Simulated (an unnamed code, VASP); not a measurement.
**Te2Mo in two plane-wave programs**

Wanted: the spread between two codes on one cell, functional and k mesh. The cell is taken from a series of runs on this material, whose earlier steps may have relaxed, scaled, displaced or heated it; both programs get it as it stands.

Program: the unnamed code. Level of theory: plane waves, with VASP 6.6.1 beside it; LDA. Results are calculated unless marked as measured.

In doubt: the program warns that the response may not be converged on this k-mesh, which bears on the force constants and all frequencies.

## Step 1: Starting point

The structure is hexagonal, space group P6_3/mmc (No. 194). The conventional cell has a = 3.426 Å, b = 3.426 Å, c = 13.307 Å, α = 90.00°, β = 90.00°, γ = 120.00°. Mo has 6 Te at 2.68 Å nearest. Nearest to Te lie 3 Mo at 2.68 Å. Farther neighbours and most contacts between anions are not listed.

## Step 2: unnamed code: zone-centre phonons, LDA

The unnamed code runs on its PAW soft_1 files.

Second derivatives magnify differences that forces hide, and they need a tight electronic threshold.

Contents of input.yaml:

```yaml
crystal:
  lattice:
    - [3.4262279884, 0.0, 0.0]
    - [-1.7131139942, 2.9672004771, 0.0]
    - [0.0, 0.0, 13.3069708949]
  atoms:
    - { symbol: Mo, position: [0.3333333333, 0.6666666667, 0.25] }
    - { symbol: Mo, position: [0.6666666667, 0.3333333333, 0.75] }
    - { symbol: Te, position: [0.3333333333, 0.6666666667, 0.6145012744] }
    - { symbol: Te, position: [0.6666666667, 0.3333333333, 0.1145012744] }
    - { symbol: Te, position: [0.3333333333, 0.6666666667, 0.8854987256] }
    - { symbol: Te, position: [0.6666666667, 0.3333333333, 0.3854987256] }
kpoints:
  mp_grid: { grid: [9, 9, 2] }
hamiltonian:
  xc: lda
  pseudopotentials: { kind: paw, paw: { folder: soft_1 }, xc_functional: pbe }
scf:
  occupations: { method: fixed }
output:
  eigenvalues: true
phonons:
  method: dfpt
  dielectric: true
  rigid_motions: translations
```

Launch:

```bash
$ dft run input.yaml --threads 8 --pin off --max-ram 16384MiB --backend cpu --events-out ev --progress --plain --runs-dir out
```

Numbers of over 12 decimals in the logs are rounded to 6 here.

The program printed:

```text
Engine: dft, aarch64-unknown-linux-gnu
Pseudopotentials: kind: paw
Pseudopotential: Mo, paw, valence charge 14, recommended cutoff 420 eV (normal), soft_1/Mo.paw
Pseudopotential: Te, paw, valence charge 16, recommended cutoff 420 eV (normal), soft_1/Te.paw
Functional definition: SPW92
  exchange = slater_x
  correlation = pw_c
Crystal: 6 atoms, lattice volume = 135.283 Å³
Basis set: ecut = 420 eV, 2625 PW (Γ), exchange–correlation on 48×48×180 points (8 copies of the dense FFT grid, shifted against one another)
Bands: 56, of which v1, the nominal top of the filled ones, is band 46 counted from 1 (45 counted from 0)
Symmetry: 24 space group operations
k-points: 50 of 162 (irreducible under 2 space group operations, time reversal used)
Non-local potential: Mo, projectors of the file, l = 0: 3, l = 1: 2, l = 2: 2, l = 3: 1
Non-local potential: Te, projectors of the file, l = 0: 2, l = 1: 2, l = 2: 2, l = 3: 1
PAW form: soft (Blöchl's): semilocal exchange-correlation on the pseudo side does not see the compensation charge
PAW frozen core: Mo, regenerated for the run's functional, and the local potential with it (the file was generated under x = pbe(κ = 0.804, μ = 0.219515), c = pbe(β = 0.066725))
PAW frozen core: Te, regenerated for the run's functional, and the local potential with it (the file was generated under x = pbe(κ = 0.804, μ = 0.219515), c = pbe(β = 0.066725))
PAW one-centre angular grid: Mo, 590 points (default); XC on 64 Gauss nodes
PAW one-centre angular grid: Te, 590 points (default); XC on 64 Gauss nodes
Initial density: superposition of atomic densities (chi_scale 0.1, normalization cell, long waves kept (reshape's long-wave potential 0.01 eV rms))
Initial wavefunctions: pseudopotential atomic-orbital guess
Functional: x = slater, c = lda
SCF iter   1: F=—  HF=-36998.077846 eV  |F-HF|=—  |Δ(HF+E_count)|=         —  Δρ=5.57e-2  dr2=5.65e0  ethr=3.10e-3  ⟨swp⟩=4.9  Hψ=9165  notcnv=0  defer=355
preconditioner: auto → Resta (q_TF=auto, 2.558 Å⁻¹)  ε∞=6.5  [insulator: Δε(μ)=0.524 eV  Ē_g=8.198 eV  n_scr=52 (ndim 8)  ℏωp=19.2 eV  f_vac=0.000  ε∞_Penn≈6.5]
SCF iter   2: F=—  HF=-36996.893317 eV  |F-HF|=—  |Δ(HF+E_count)|=    1.18e0  Δρ=2.06e-2  dr2=2.01e0  ethr=3.10e-3  ⟨swp⟩=3.0  Hψ=4990  notcnv=0  defer=341
SCF iter   3: F=—  HF=-36996.629764 eV  |F-HF|=—  |Δ(HF+E_count)|=   2.64e-1  Δρ=1.36e-2  dr2=3.47e-1  ethr=2.19e-3  ⟨swp⟩=2.0  Hψ=3024  notcnv=0  defer=356
SCF iter   4: F=—  HF=-36996.530247 eV  |F-HF|=—  |Δ(HF+E_count)|=   9.95e-2  Δρ=2.84e-3  dr2=1.74e-2  ethr=3.77e-4  ⟨swp⟩=2.1  Hψ=3725  notcnv=0  defer=384
SCF iter   5: F=—  HF=-36996.526175 eV  |F-HF|=—  |Δ(HF+E_count)|=   4.07e-3  Δρ=6.32e-4  dr2=9.19e-4  ethr=1.90e-5  ⟨swp⟩=2.1  Hψ=3511  notcnv=0  defer=395
SCF iter   6: F=—  HF=-36996.526056 eV  |F-HF|=—  |Δ(HF+E_count)|=   1.19e-4  Δρ=1.41e-4  dr2=5.07e-5  ethr=9.99e-7  ⟨swp⟩=2.0  Hψ=3603  notcnv=0  defer=393
SCF iter   7: F=—  HF=-36996.526054 eV  |F-HF|=—  |Δ(HF+E_count)|=   2.51e-6  Δρ=4.02e-5  dr2=2.38e-6  ethr=5.51e-8  ⟨swp⟩=2.6  Hψ=4935  notcnv=0  defer=289
SCF iter   8: F=—  HF=-36996.526055 eV  |F-HF|=—  |Δ(HF+E_count)|=   1.24e-6  Δρ=1.06e-5  dr2=1.64e-7  ethr=2.59e-9  ⟨swp⟩=3.0  Hψ=4740  notcnv=0  defer=131
SCF iter   9: F=—  HF=-36996.526055 eV  |F-HF|=—  |Δ(HF+E_count)|=   3.17e-9  Δρ=3.14e-6  dr2=8.72e-9  ethr=1.79e-10  ⟨swp⟩=2.0  Hψ=4453  notcnv=0  defer=131
SCF iter  10: F=—  HF=-36996.526055 eV  |F-HF|=—  |Δ(HF+E_count)|=  9.68e-10  Δρ=8.23e-7  dr2=8.17e-10  ethr=9.48e-12  ⟨swp⟩=2.0  Hψ=4835  notcnv=0  defer=131
SCF iter  11: F=-36996.526055 eV  HF=-36996.526055 eV  |F-HF|=7.28e-12  |Δ(HF+E_count)|=  6.55e-11  Δρ=1.52e-7  dr2=2.60e-11  ethr=1.00e-12  ⟨swp⟩=14.9  Hψ=17948  notcnv=0
SCF 1 converged in 11 iterations: F = -36996.526055 eV  dr2 = 2.60e-11
  greatest PAW one-centre occupation: 0.999 electrons in one spin orbital (limit 2), on the Te atom at site 4 (counted from 0), in its partial waves of l = 2
NSCF: frozen V_eff on 27 k-points
DFPT response loops at Γ: preconditioner auto → Resta (q_TF=auto, 2.558 Å⁻¹)  ε∞=11.6 (no band partly filled); β = 1.00, the filter's whole step (`scf.mixing.beta` (0.50) is not read by the response loops at its default; to damp them type it under 1.00, their step now; it binds the ground state too); Broyden in place of MSR1
── the response to a field inside a basis, on 12×12×4 k-points: an SCF that follows is theirs, and a resumed run solves both again ──
Bands: 47, of which v1, the nominal top of the filled ones, is band 46 counted from 1 (45 counted from 0)
k-points: 84 of 576 (irreducible under 8 space group operations)
Initial density: handed on by an earlier stage of this run
Initial wavefunctions: pseudopotential atomic-orbital guess (no wavefunctions were taken with the density)
Eigensolver: Dense (84 Hₖ)
SCF iter   1: F=—  HF=-36996.170274 eV  |F-HF|=—  |Δ(HF+E_count)|=         —  Δρ=4.05e-4  dr2=1.27e-4  ethr=1.00e-1
preconditioner: auto → Resta (q_TF=auto, 2.558 Å⁻¹)  ε∞=11.0  [insulator: Δε(μ)=0.413 eV  Ē_g=6.044 eV  n_scr=52 (ndim 8)  ℏωp=19.2 eV  f_vac=0.003  ε∞_Penn≈11.0]
SCF iter   2: F=—  HF=-36996.170256 eV  |F-HF|=—  |Δ(HF+E_count)|=   1.83e-5  Δρ=2.34e-4  dr2=5.48e-5  ethr=1.38e-7
SCF iter   3: F=—  HF=-36996.170250 eV  |F-HF|=—  |Δ(HF+E_count)|=   5.93e-6  Δρ=5.26e-5  dr2=5.32e-6  ethr=5.95e-8
SCF iter   4: F=—  HF=-36996.170248 eV  |F-HF|=—  |Δ(HF+E_count)|=   1.45e-6  Δρ=9.01e-6  dr2=2.42e-7  ethr=5.78e-9
SCF iter   5: F=-36996.170248 eV  HF=-36996.170248 eV  |F-HF|=6.63e-8  |Δ(HF+E_count)|=  8.51e-10  Δρ=5.33e-6  dr2=8.02e-8  ethr=2.63e-10
SCF 1 converged in 5 iterations: F = -36996.170248 eV  dr2 = 8.02e-8
  greatest PAW one-centre occupation: 0.999 electrons in one spin orbital (limit 2), on the Te atom at site 5 (counted from 0), in its partial waves of l = 2
DFPT response loops at Γ: preconditioner auto → Resta (q_TF=auto, 2.558 Å⁻¹)  ε∞=12.0 (no band partly filled); β = 1.00, the filter's whole step (`scf.mixing.beta` (0.50) is not read by the response loops at its default; to damp them type it under 1.00, their step now; it binds the ground state too); Broyden in place of MSR1
WARN: field response: ε∞ stands inside a basis, on 12×12×4 points; the force constants stand on the 9×9×2 k-mesh, whose period is 10.83 times the interband length at k = (0.3333, 0.3333, 0.0000), direct gap 0.856 eV, under 14: take them and everything formed from them as unconverged, and compare with a denser kpoints.mp_grid
SCF converged after 11 iterations
Free energy (F): -36996.526055 eV
Harris-Foulkes:  -36996.526055 eV  (|F-HF|=7.28e-12)
Internal energy: -36996.526055 eV  (E = F + TS)
E sigma→0 (E₀):  -36996.526055 eV
Fermi energy:    14.206751 eV
--- Per-component energies (eV) ---
  E_band       = -1005.717175
  E_kinetic    = 1551.503513
  E_local      = -7883.707208  (includes V_loc(G=0)·N_el)
  E_nonlocal   = 598.858421
  E_hartree    = 3755.414890
  E_xc         = -843.682361
  E_vxc        = -855.930865  (∫ρ·V_xc dr)
  E_paw        = -24279.806446  (= ΣΔE_a)
  E_vpaw       = -1927.271228  (= ΣTr[D̂ρ^β])
  E_aug_tail   = 0.000389  (compensation charges beyond the density's cutoff)
  E_ewald      = -9898.767451
  E_core_change = 3.660200  (= ΣΔE_core)
  E_smearing   = -0.000000  (= −TS)
  E_closure    = -0.000000  (closes the sum)
  Σ components = -36996.526055   (vs F -36996.526055, Δ=0.00e0)
--- Band table (eV; the first three rows and the last of 50) ---
  k-point 0: bands = [... 42 lower, 13.0485, 13.0485, 14.1039, 14.1260, 17.0879, 17.0879, 17.2811, 17.2811, ... 6 higher]
  k-point 1: bands = [... 42 lower, 13.0172, 13.0172, 14.1224, 14.1224, 17.1313, 17.1313, 17.1313, 17.1313, ... 6 higher]
  k-point 2: bands = [... 42 lower, 12.8191, 12.9742, 13.8801, 14.2068, 16.5285, 16.5562, 16.6857, 16.7767, ... 6 higher]
  k-point 49: bands = [... 42 lower, 12.4078, 12.4078, 13.3763, 13.3763, 15.0776, 15.0776, 15.7945, 15.7945, ... 6 higher]
--- Phonons (Γ-DFPT): 4 representative perturbations + reference, on 50 of 162 k-points (Σ response iterations 13) ---
  k mesh reduced under 2 symmetry operations, with k and −k counted as one. Each operation leaves every solved perturbation unchanged. A smaller set is not considered because the run solves the response to a homogeneous field
  ASR residual: 7.271e-5 → 0.000e0 eV/Å²; symmetrization residual: 2.422e-5 eV/Å²
  ASR residual per site (eV/Å²): 3.70e-5 3.70e-5 7.27e-5 7.27e-5 7.27e-5 7.27e-5
  Γ frequencies (cm⁻¹): 0.00 0.00 0.00 38.41 38.41 58.43 121.08 121.08 125.23 125.23 177.10 186.03 243.56 243.56 243.66 243.66 293.93 302.53
  ε∞ (high-frequency dielectric tensor):
       21.018580     0.000000     0.000000
        0.000000    21.018580     0.000000
        0.000000     0.000000    15.372648
  ε⁰ (static dielectric tensor: ions relaxed, cell fixed):
       22.970296     0.000000     0.000000
        0.000000    22.970296     0.000000
        0.000000     0.000000    15.935760
  ε⁰ − ε∞ (ionic part):
        1.951715     0.000000     0.000000
        0.000000     1.951715     0.000000
        0.000000     0.000000     0.563112
  softest optical mode at Γ: 38.41 cm⁻¹; the repairs (sum rule, projections) moved no ω² at Γ by more than (1.18 cm⁻¹)²
  Born effective charges Z* (e; rows j = field, columns β = displacement):
    site 0:
        -3.33134    0.00000    0.00000
         0.00000   -3.33134    0.00000
         0.00000    0.00000   -2.15950
    site 1:
        -3.33134    0.00000    0.00000
         0.00000   -3.33134    0.00000
         0.00000    0.00000   -2.15950
    site 2:
         1.66567   -0.00000    0.00000
        -0.00000    1.66567    0.00000
        -0.00000   -0.00000    1.07975
    site 3:
         1.66567   -0.00000    0.00000
        -0.00000    1.66567    0.00000
        -0.00000    0.00000    1.07975
    site 4:
         1.66567   -0.00000   -0.00000
        -0.00000    1.66567   -0.00000
         0.00000    0.00000    1.07975
    site 5:
[...]
Z* charge neutrality: 4.732e-3 e pre-enforcement
  solved inside a basis spanned on kpoints, on 12×12×4 k-points, its susceptibility summed on 14×14×4: ε∞ is read to err by 1.1e-1, Z* by 3.6e-2 e (field_mesh: kpoints solves on kpoints); Z* is corrected for what the basis lacks
  optical modes at Γ without the LO–TO term, one row a degenerate level:
      ω (cm⁻¹)  modes    IR ((D/Å)²/amu)
[...]
optical modes at Γ + LO–TO along q̂ = [1.0000, 0.0000, 0.0000]:
      ω (cm⁻¹)  modes    IR ((D/Å)²/amu)
[...]
optical modes at Γ + LO–TO along q̂ = [0.0000, 1.0000, 0.0000]:
      ω (cm⁻¹)  modes    IR ((D/Å)²/amu)
[...]
optical modes at Γ + LO–TO along q̂ = [0.0000, 0.0000, 1.0000]:
      ω (cm⁻¹)  modes    IR ((D/Å)²/amu)
[...]
121.08      2             0.0000
        125.23      2             0.0000
        177.10      1             0.0000
        186.03      1             0.0000
        243.56      2            14.6868
        243.66      2             0.0000
        299.26      1             3.0858
        302.53      1             0.0000
```

The job ended after 2.3 min (8 threads of Arm Neoverse N1, shared host; peak memory 1.9 GiB).

The column dr2 measures how far the density is from self-consistency, as an energy; F and HF (Harris–Foulkes) agree once it is small.

[end of part 1 of 3]

[Lines on the potential files, build, host, timing and source positions are cut from VASP's logs without a mark.]

[Logs are printed without paths, hosts, clocks, repeated set-up lines and the standing remarks that a program may print on its own settings, such as how far it seeks lower states.]

[Hosts, paths, dates, database ids (printed as entryN), source tags and the programs' standing remarks are cut or masked in the printed files.]

[VASP runs that did not converge can be left out without a line of their own.]
